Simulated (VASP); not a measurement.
# FeNiPt2 (P4/mmm) in VASP: a series of runs, part 2 of 2

VASP 6.6.1. Earlier steps stand in the parts before.

### 3 Single point, PBEsol, collinear spin, ferromagnetic start (10.83 Å³/atom)

This run uses another cell than the first one, of 10.83 Å³/atom.

INCAR reads:

```
ALGO     = Normal         # electronic algorithm
EDIFF    = 1E-7           # SCF threshold, eV
ENCUT    = 520            # plane-wave cutoff, eV
GGA      = PS             # functional
ISIF     = 2              # what is computed and relaxed
ISMEAR   = -1             # smearing method
ISPIN    = 2              # spin polarisation
LASPH    = True           # aspherical terms in the spheres
LCHARG   = False          # write CHGCAR
LMAXMIX  = 4              # l up to which the mixer works
LORBIT   = 11             # projections on sites
LREAL    = False          # projectors in reciprocal space
LWAVE    = False          # write WAVECAR
MAGMOM   = 3 1.5 0.6 0.6  # initial moments
NBANDS   = 31             # bands
NELM     = 150            # most SCF steps
PREC     = Accurate       # precision mode
SIGMA    = 0.03           # smearing width, eV
```

KPOINTS reads:

```
k-points
0
Gamma
  8 8 8
```

POSCAR reads:

```
FeNiPt2
1.0
    3.5813695517      0.0000000000      0.0000000000
    0.0000000000      3.5813695517      0.0000000000
    0.0000000000      0.0000000000      3.3787305383
Fe Ni Pt
1 1 2
Direct
    0.0000000000      0.0000000000      0.0000000000
    0.5000000000      0.5000000000      0.0000000000
    0.5000000000      0.0000000000      0.5000000000
    0.0000000000      0.5000000000      0.5000000000
```

Potentials or basis: VASP PAW PBE potentials, release 64 (Fe, Ni, Pt).

The run is started by

```sh
$ cat potpaw_PBE.64/Fe/POTCAR potpaw_PBE.64/Ni/POTCAR potpaw_PBE.64/Pt/POTCAR > POTCAR
$ mpirun -np 1 vasp_std > vasp.out
```

OUTCAR:

```text
EDIFF = 1E-7
   ENCUT = 520
   GGA = PS
   ISIF = 2
   ISMEAR = -1
   ISPIN = 2
   LASPH = True
   LORBIT = 11
   LREAL = False
   NELM = 150
   PREC = Accurate

 ion  position               nearest neighbor table
   1  0.000  0.000  0.000-   3 2.46   4 2.46   3 2.46   4 2.46   4 2.46   4 2.46   3 2.46   3 2.46
                             2 2.53   2 2.53   2 2.53   2 2.53
   2  0.500  0.500  0.000-   3 2.46   4 2.46   3 2.46   4 2.46   3 2.46   3 2.46   4 2.46   4 2.46
                             1 2.53   1 2.53   1 2.53   1 2.53
   3  0.500  0.000  0.500-   1 2.46   2 2.46   1 2.46   2 2.46   2 2.46   2 2.46   1 2.46   1 2.46
                             4 2.53   4 2.53   4 2.53   4 2.53
   4  0.000  0.500  0.500-   1 2.46   2 2.46   1 2.46   2 2.46   1 2.46   1 2.46   2 2.46   2 2.46
                             3 2.53   3 2.53   3 2.53   3 2.53

  LATTYP: Found a simple tetragonal cell.
 ALAT       =     3.5813695517
 C/A-ratio  =     0.9434185692

  Lattice vectors:

 A1 = (   3.5813695517,   0.0000000000,   0.0000000000)
 A2 = (   0.0000000000,   3.5813695517,   0.0000000000)
 A3 = (   0.0000000000,   0.0000000000,   3.3787305383)

Analysis of symmetry for initial positions (statically):
=====================================================================
 Subroutine PRICEL returns:
 Original cell was already a primitive cell.

 Routine SETGRP: Setting up the symmetry group for a
 simple tetragonal supercell.

 Subroutine GETGRP returns: Found 16 space group operations
 (whereof 16 operations were pure point group operations)
 out of a pool of 16 trial point group operations.

The static configuration has the point symmetry D_4h.

Analysis of symmetry for dynamics (positions and initial velocities):
=====================================================================
 Subroutine PRICEL returns:
 Original cell was already a primitive cell.

 Routine SETGRP: Setting up the symmetry group for a
 simple tetragonal supercell.

[... 164 lines left out ...]
  ext. energy  EPLUGINS =         0.00000000
  ---------------------------------------------------
  free energy    TOTEN  =       -27.89439470 eV

  energy without entropy =      -27.87951645  energy(sigma->0) =      -27.88695557

 E-fermi :  13.1718     XC(G=0): -14.6417

 val. band max:       13.1715126283   @ k =   0.3750   0.1250   0.0000
 cond. band min:      13.1722137055   @ k =   0.5000   0.0000   0.1250
 fundamental gap:      0.0007010771
 Fermi energy:        13.1718268928

 spin component 1

 k-point     1 :       0.0000    0.0000    0.0000
  band No.  band energies     occupation
      1       1.2951      1.00000
      2       3.7966      1.00000
      3       4.7569      1.00000
      4       4.7874      1.00000
      5       5.6853      1.00000
      6       5.6853      1.00000
[... 805 lines left out ...]
     30      27.7433      0.00000
     31      29.9425      0.00000

 [... further k-points ...]

 spin component 2

 k-point     1 :       0.0000    0.0000    0.0000
  band No.  band energies     occupation
      1       1.4237      1.00000
      2       4.0983      1.00000
      3       5.0477      1.00000
      4       5.1085      1.00000
      5       6.1655      1.00000
      6       6.1655      1.00000
[... 805 lines left out ...]
     30      28.2957      0.00000
     31      30.1912      0.00000

 [... further k-points ...]
[... 5 lines left out ...]
  --------------------------------------------------------------------------------------
  -------------------------------------------------------------------------------------
  Total       20.4915455     20.4915455     19.8081351      0.0000000      0.0000000      0.0000000
  in kB      757.5886620    757.5886620    732.3224384      0.0000000      0.0000000      0.0000000
  external PRESSURE =     749.1665874 kB  Pullay stress =       0.0000000 kB

 VOLUME and BASIS-vectors are now :
 -----------------------------------------------------------------------------
  energy-cutoff  :      520.00
  volume of cell :       43.34
      direct lattice vectors                 reciprocal lattice vectors
     3.581369552  0.000000000  0.000000000     0.279222790  0.000000000  0.000000000
     0.000000000  3.581369552  0.000000000     0.000000000  0.279222790  0.000000000
     0.000000000  0.000000000  3.378730538     0.000000000  0.000000000  0.295969148

 POSITION                                       TOTAL-FORCE (eV/Angst)
 -----------------------------------------------------------------------------------
      0.00000      0.00000      0.00000         0.000000      0.000000      0.000000
      1.79068      1.79068      0.00000         0.000000      0.000000      0.000000
      1.79068      0.00000      1.68937         0.000000      0.000000      0.000000
      0.00000      1.79068      1.68937         0.000000      0.000000      0.000000
 -----------------------------------------------------------------------------------
    total drift:                                0.000000      0.000000      0.000000

  FREE ENERGIE OF THE ION-ELECTRON SYSTEM (eV)
  ---------------------------------------------------
  free  energy   TOTEN  =       -27.8943946986 eV

  energy  without entropy=      -27.8795164456  energy(sigma->0) =      -27.88695557

 total charge

# of ion       s       p       d       tot
------------------------------------------
    1        0.517   0.684   6.394   7.595
    2        0.546   0.711   8.485   9.742
    3        0.833   0.969   8.247  10.048
    4        0.833   0.969   8.247  10.048
--------------------------------------------------
tot          2.728   3.333  31.373  37.434

 magnetization (x)

# of ion       s       p       d       tot
------------------------------------------
    1        0.009   0.020   2.424   2.453
    2       -0.010  -0.027   0.644   0.608
    3       -0.011  -0.035   0.363   0.317
    4       -0.011  -0.035   0.363   0.317
--------------------------------------------------
tot         -0.023  -0.076   3.794   3.695
```

Wall time 3.9 min (1 thread of Intel Xeon 8259CL, shared host); peak memory 0.3 GiB.

What came out:

| Quantity | Value |
| --- | --- |
| Free energy | -27.8944 eV |
| Pressure | 74.9 GPa |
| Net moment | 3.78 μB per cell |
| Site moments | Fe +2.45; Ni +0.61; Pt +0.32 μB |
| Valence electrons inside the program's atomic spheres | Fe 7.59; Ni 9.74; Pt 10.05 |

Levels at points of the mesh, in eV from the Fermi level:
Spin up:
| k point | band 18 | band 19 | band 20 | band 21 | band 22 | band 23 | band 24 | band 25 |
| --- | --- | --- | --- | --- | --- | --- | --- | --- |
| (0.00, 0.00, 0.00) | -0.03 | 0.28 | 0.28 | 1.09 | 1.31 | 1.31 | 2.73 | 9.92 |
| (0.50, 0.00, 0.00) | -2.20 | -1.25 | -1.19 | -0.11 | 0.26 | 8.03 | 8.23 | 9.91 |
| (0.50, 0.50, 0.00) | -2.15 | -2.09 | -2.01 | 0.46 | 0.49 | 2.99 | 2.99 | 11.61 |
| (0.00, 0.00, 0.50) | -2.01 | -1.62 | -0.97 | -0.95 | 1.10 | 8.18 | 8.18 | 8.69 |
| (0.50, 0.00, 0.50) | -2.02 | -1.86 | -1.86 | 1.20 | 1.63 | 2.19 | 2.50 | 12.27 |
| (0.50, 0.50, 0.50) | -0.95 | -0.48 | -0.48 | -0.12 | -0.02 | -0.02 | 0.10 | 6.68 |
Spin down:
```tsv
k point	band 15	band 16	band 17	band 18	band 19	band 20
(0.00, 0.00, 0.00)	0.57	1.02	1.19	1.38	1.45	1.46
(0.50, 0.00, 0.00)	-1.61	-0.67	-0.51	-0.27	-0.13	0.55
(0.50, 0.50, 0.00)	-1.87	-1.85	-1.72	-0.53	-0.53	-0.34
(0.00, 0.00, 0.50)	-1.75	-0.84	-0.84	-0.70	-0.01	0.00
(0.50, 0.00, 0.50)	-1.78	-1.44	-1.27	-0.23	-0.10	0.27
(0.50, 0.50, 0.50)	-1.05	-0.83	0.21	0.21	0.42	0.78
```

Caveat: the cell stands under pressure; the PAW data sets were made with another functional, which shifts forces and pressure a little; spin-orbit coupling is left out, which moves the levels of the heavy elements.

### 4 Single point, PBEsol, collinear spin, ferromagnetic start (10.83 Å³/atom)

This run uses another cell than the first one, of 10.83 Å³/atom.

INCAR reads:

```
SYSTEM = FeNiPt2
ALGO     = Normal         ! electronic algorithm
EDIFF    = 1E-6           ! SCF threshold, eV
ENCUT    = 520            ! plane-wave cutoff, eV
GGA      = PS             ! functional
ISIF     = 2              ! what is computed and relaxed
ISMEAR   = -1             ! smearing method
ISPIN    = 2              ! spin polarisation
LASPH    = .TRUE.         ! aspherical terms in the spheres
LCHARG   = .TRUE.         ! write CHGCAR
LELF     = .TRUE.         ! ELF
LMAXMIX  = 4              ! l up to which the mixer works
LORBIT   = 11             ! projections on sites
LREAL    = .FALSE.        ! projectors in reciprocal space
LVHAR    = .TRUE.       
LWAVE    = .FALSE.        ! write WAVECAR
MAGMOM   = 3 1.5 0.6 0.6  ! initial moments
NBANDS   = 31             ! bands
NELM     = 150            ! most SCF steps
PREC     = Accurate       ! precision mode
SIGMA    = 0.03           ! smearing width, eV
```

KPOINTS reads:

```
k-points
0
G
  8 8 8
  0 0 0
```

POSCAR is that of step 3.

The run is started by

```sh
$ cat potpaw_PBE.64/Fe/POTCAR potpaw_PBE.64/Ni/POTCAR potpaw_PBE.64/Pt/POTCAR > POTCAR
$ mpirun -np 1 vasp_std > vasp.out
```

It took 4 min on 1 thread of Intel Xeon 8259CL, shared host; peak memory 0.3 GiB.

The run converged. Its results:

```
Free energy                                           : -27.8944 eV
Pressure                                              : 74.9 GPa
Net moment                                            : 3.78 μB per cell
Site moments                                          : Fe +2.45; Ni +0.61; Pt +0.32 μB
Valence electrons inside the program's atomic spheres : Fe 7.59; Ni 9.74; Pt 10.05
```

Stress tensor (GPa, compression positive):
```
75.76  0.00  0.00
 0.00 75.76  0.00
 0.00  0.00 73.23
```

Levels at points of the mesh, in eV from the Fermi level:
Spin up:
```csv
k point,band 18,band 19,band 20,band 21,band 22,band 23,band 24,band 25
"(0.00, 0.00, 0.00)",-0.03,0.28,0.28,1.09,1.31,1.31,2.73,9.92
"(0.50, 0.00, 0.00)",-2.20,-1.25,-1.19,-0.11,0.26,8.03,8.23,9.91
"(0.50, 0.50, 0.00)",-2.15,-2.09,-2.01,0.46,0.49,2.99,2.99,11.61
"(0.00, 0.00, 0.50)",-2.01,-1.62,-0.97,-0.95,1.10,8.18,8.18,8.69
"(0.50, 0.00, 0.50)",-2.02,-1.86,-1.86,1.20,1.63,2.19,2.50,12.27
"(0.50, 0.50, 0.50)",-0.95,-0.48,-0.48,-0.12,-0.02,-0.02,0.10,6.68
```
Spin down:
| k point | band 14 | band 15 | band 16 | band 17 | band 18 | band 19 | band 20 | band 21 |
| --- | --- | --- | --- | --- | --- | --- | --- | --- |
| (0.00, 0.00, 0.00) | 0.57 | 0.57 | 1.02 | 1.19 | 1.38 | 1.45 | 1.46 | 1.46 |
| (0.50, 0.00, 0.00) | -1.64 | -1.61 | -0.67 | -0.51 | -0.27 | -0.13 | 0.55 | 0.87 |
| (0.50, 0.50, 0.00) | -2.48 | -1.87 | -1.85 | -1.72 | -0.53 | -0.53 | -0.34 | 1.89 |
| (0.00, 0.00, 0.50) | -1.78 | -1.75 | -0.84 | -0.84 | -0.70 | -0.01 | 0.00 | 0.94 |
| (0.50, 0.00, 0.50) | -2.71 | -1.78 | -1.44 | -1.27 | -0.23 | -0.10 | 0.27 | 1.77 |
| (0.50, 0.50, 0.50) | -1.08 | -1.05 | -0.83 | 0.21 | 0.21 | 0.42 | 0.78 | 1.00 |

Caveat: the cell stands under pressure; the PAW data sets were made with another functional, which shifts forces and pressure a little; spin-orbit coupling is left out, which moves the levels of the heavy elements.

### 5 Single point, PBEsol, collinear spin, ferromagnetic start (11.51 Å³/atom)

This run uses another cell than the first one, of 11.51 Å³/atom.

INCAR reads:

```
SYSTEM = FeNiPt2
ALGO = Normal
EDIFF = 1E-7
ENCUT = 520
GGA = PS
ISIF = 2
ISMEAR = -1
ISPIN = 2
LASPH = .TRUE.
LCHARG = .FALSE.
LMAXMIX = 4
LORBIT = 11
LREAL = .FALSE.
LWAVE = .FALSE.
MAGMOM = 3 1.5 0.6 0.6
NBANDS = 31
NELM = 150
PREC = Accurate
SIGMA = 0.03
```

KPOINTS is that of step 4.

POSCAR reads:

```
FeNiPt2
1.0
    3.6544788256      0.0000000000      0.0000000000
    0.0000000000      3.6544788256      0.0000000000
    0.0000000000      0.0000000000      3.4477031849
Fe Ni Pt
1 1 2
Direct
    0.0000000000      0.0000000000      0.0000000000
    0.5000000000      0.5000000000      0.0000000000
    0.5000000000      0.0000000000      0.5000000000
    0.0000000000      0.5000000000      0.5000000000
```

The run is started by

```sh
$ cat potpaw_PBE.64/Fe/POTCAR potpaw_PBE.64/Ni/POTCAR potpaw_PBE.64/Pt/POTCAR > POTCAR
$ mpirun -np 1 vasp_std > vasp.out
```

Run time: 2.3 min. Hardware: 1 thread of Intel Xeon 6975P-C (Granite Rapids), shared host; peak memory 0.31 GiB.

Results (log left out):

| Item | Value |
| --- | --- |
| Free energy | -28.9073 eV |
| Pressure | 45.6 GPa |
| Net moment | 4.22 μB per cell |
| Site moments | Fe +2.81; Ni +0.64; Pt +0.35 μB |
| Valence electrons inside the program's atomic spheres | Fe 7.38; Ni 9.57; Pt 9.85 |

Stress tensor (GPa, compression positive):
```
45.72  0.00  0.00
 0.00 45.72  0.00
 0.00  0.00 45.26
```

Levels at points of the mesh, in eV from the Fermi level:
Spin up:
| k point | band 19 | band 20 | band 21 | band 22 | band 23 | band 24 |
| --- | --- | --- | --- | --- | --- | --- |
| (0.00, 0.00, 0.00) | -0.08 | -0.08 | 0.90 | 1.27 | 1.27 | 2.63 |
| (0.50, 0.00, 0.00) | -1.52 | -1.15 | -0.18 | -0.10 | 7.65 | 7.76 |
| (0.50, 0.50, 0.00) | -1.99 | -1.90 | 0.21 | 0.23 | 2.66 | 2.66 |
| (0.00, 0.00, 0.50) | -1.75 | -1.13 | -0.95 | 0.91 | 7.72 | 7.72 |
| (0.50, 0.00, 0.50) | -1.97 | -1.76 | 1.02 | 1.20 | 1.97 | 2.11 |
| (0.50, 0.50, 0.50) | -0.61 | -0.61 | -0.23 | -0.21 | -0.21 | -0.19 |
Spin down:
```tsv
k point	band 15	band 16	band 17	band 18	band 19	band 20
(0.00, 0.00, 0.00)	0.52	0.97	1.18	1.21	1.38	1.42
(0.50, 0.00, 0.00)	-1.45	-0.60	-0.39	-0.20	-0.01	0.51
(0.50, 0.50, 0.00)	-1.72	-1.67	-1.60	-0.39	-0.39	-0.18
(0.00, 0.00, 0.50)	-1.55	-0.69	-0.69	-0.68	0.07	0.13
(0.50, 0.00, 0.50)	-1.58	-1.28	-1.14	-0.13	0.03	0.28
(0.50, 0.50, 0.50)	-0.91	-0.78	0.19	0.19	0.37	0.81
```

Caveat: the cell stands under pressure; the PAW data sets were made with another functional, which shifts forces and pressure a little; spin-orbit coupling is left out, which moves the levels of the heavy elements.

### 6 Summary

```tsv
cell	gap on the mesh (eV)	pressure (GPa)	moment (μB)
a = 3.458, b = 3.458, c = 3.262 Å, 4 atoms	none	145.0	2.47
a = 3.581, b = 3.581, c = 3.379 Å, 4 atoms	none	74.9	3.78
a = 3.654, b = 3.654, c = 3.448 Å, 4 atoms	none	45.6	4.22
```

Alike in all rows: task single point; level PBEsol; potentials or basis VASP PAW PBE potentials, release 64 (Fe, Ni, Pt); spin collinear, ferromagnetic start; k mesh 8 × 8 × 8; cutoff (eV) 520; smearing fermi-dirac 0.03 eV.

Caveats: the PAW data sets were made with another functional, which shifts forces and pressure a little; spin-orbit coupling is left out, which moves the levels of the heavy elements; the cell stands under pressure (at least some runs); the stress differs along the axes, from 141 to 147 GPa (at least some runs).

Total energies depend on the potentials used, so only differences within one code and one set of settings carry meaning.
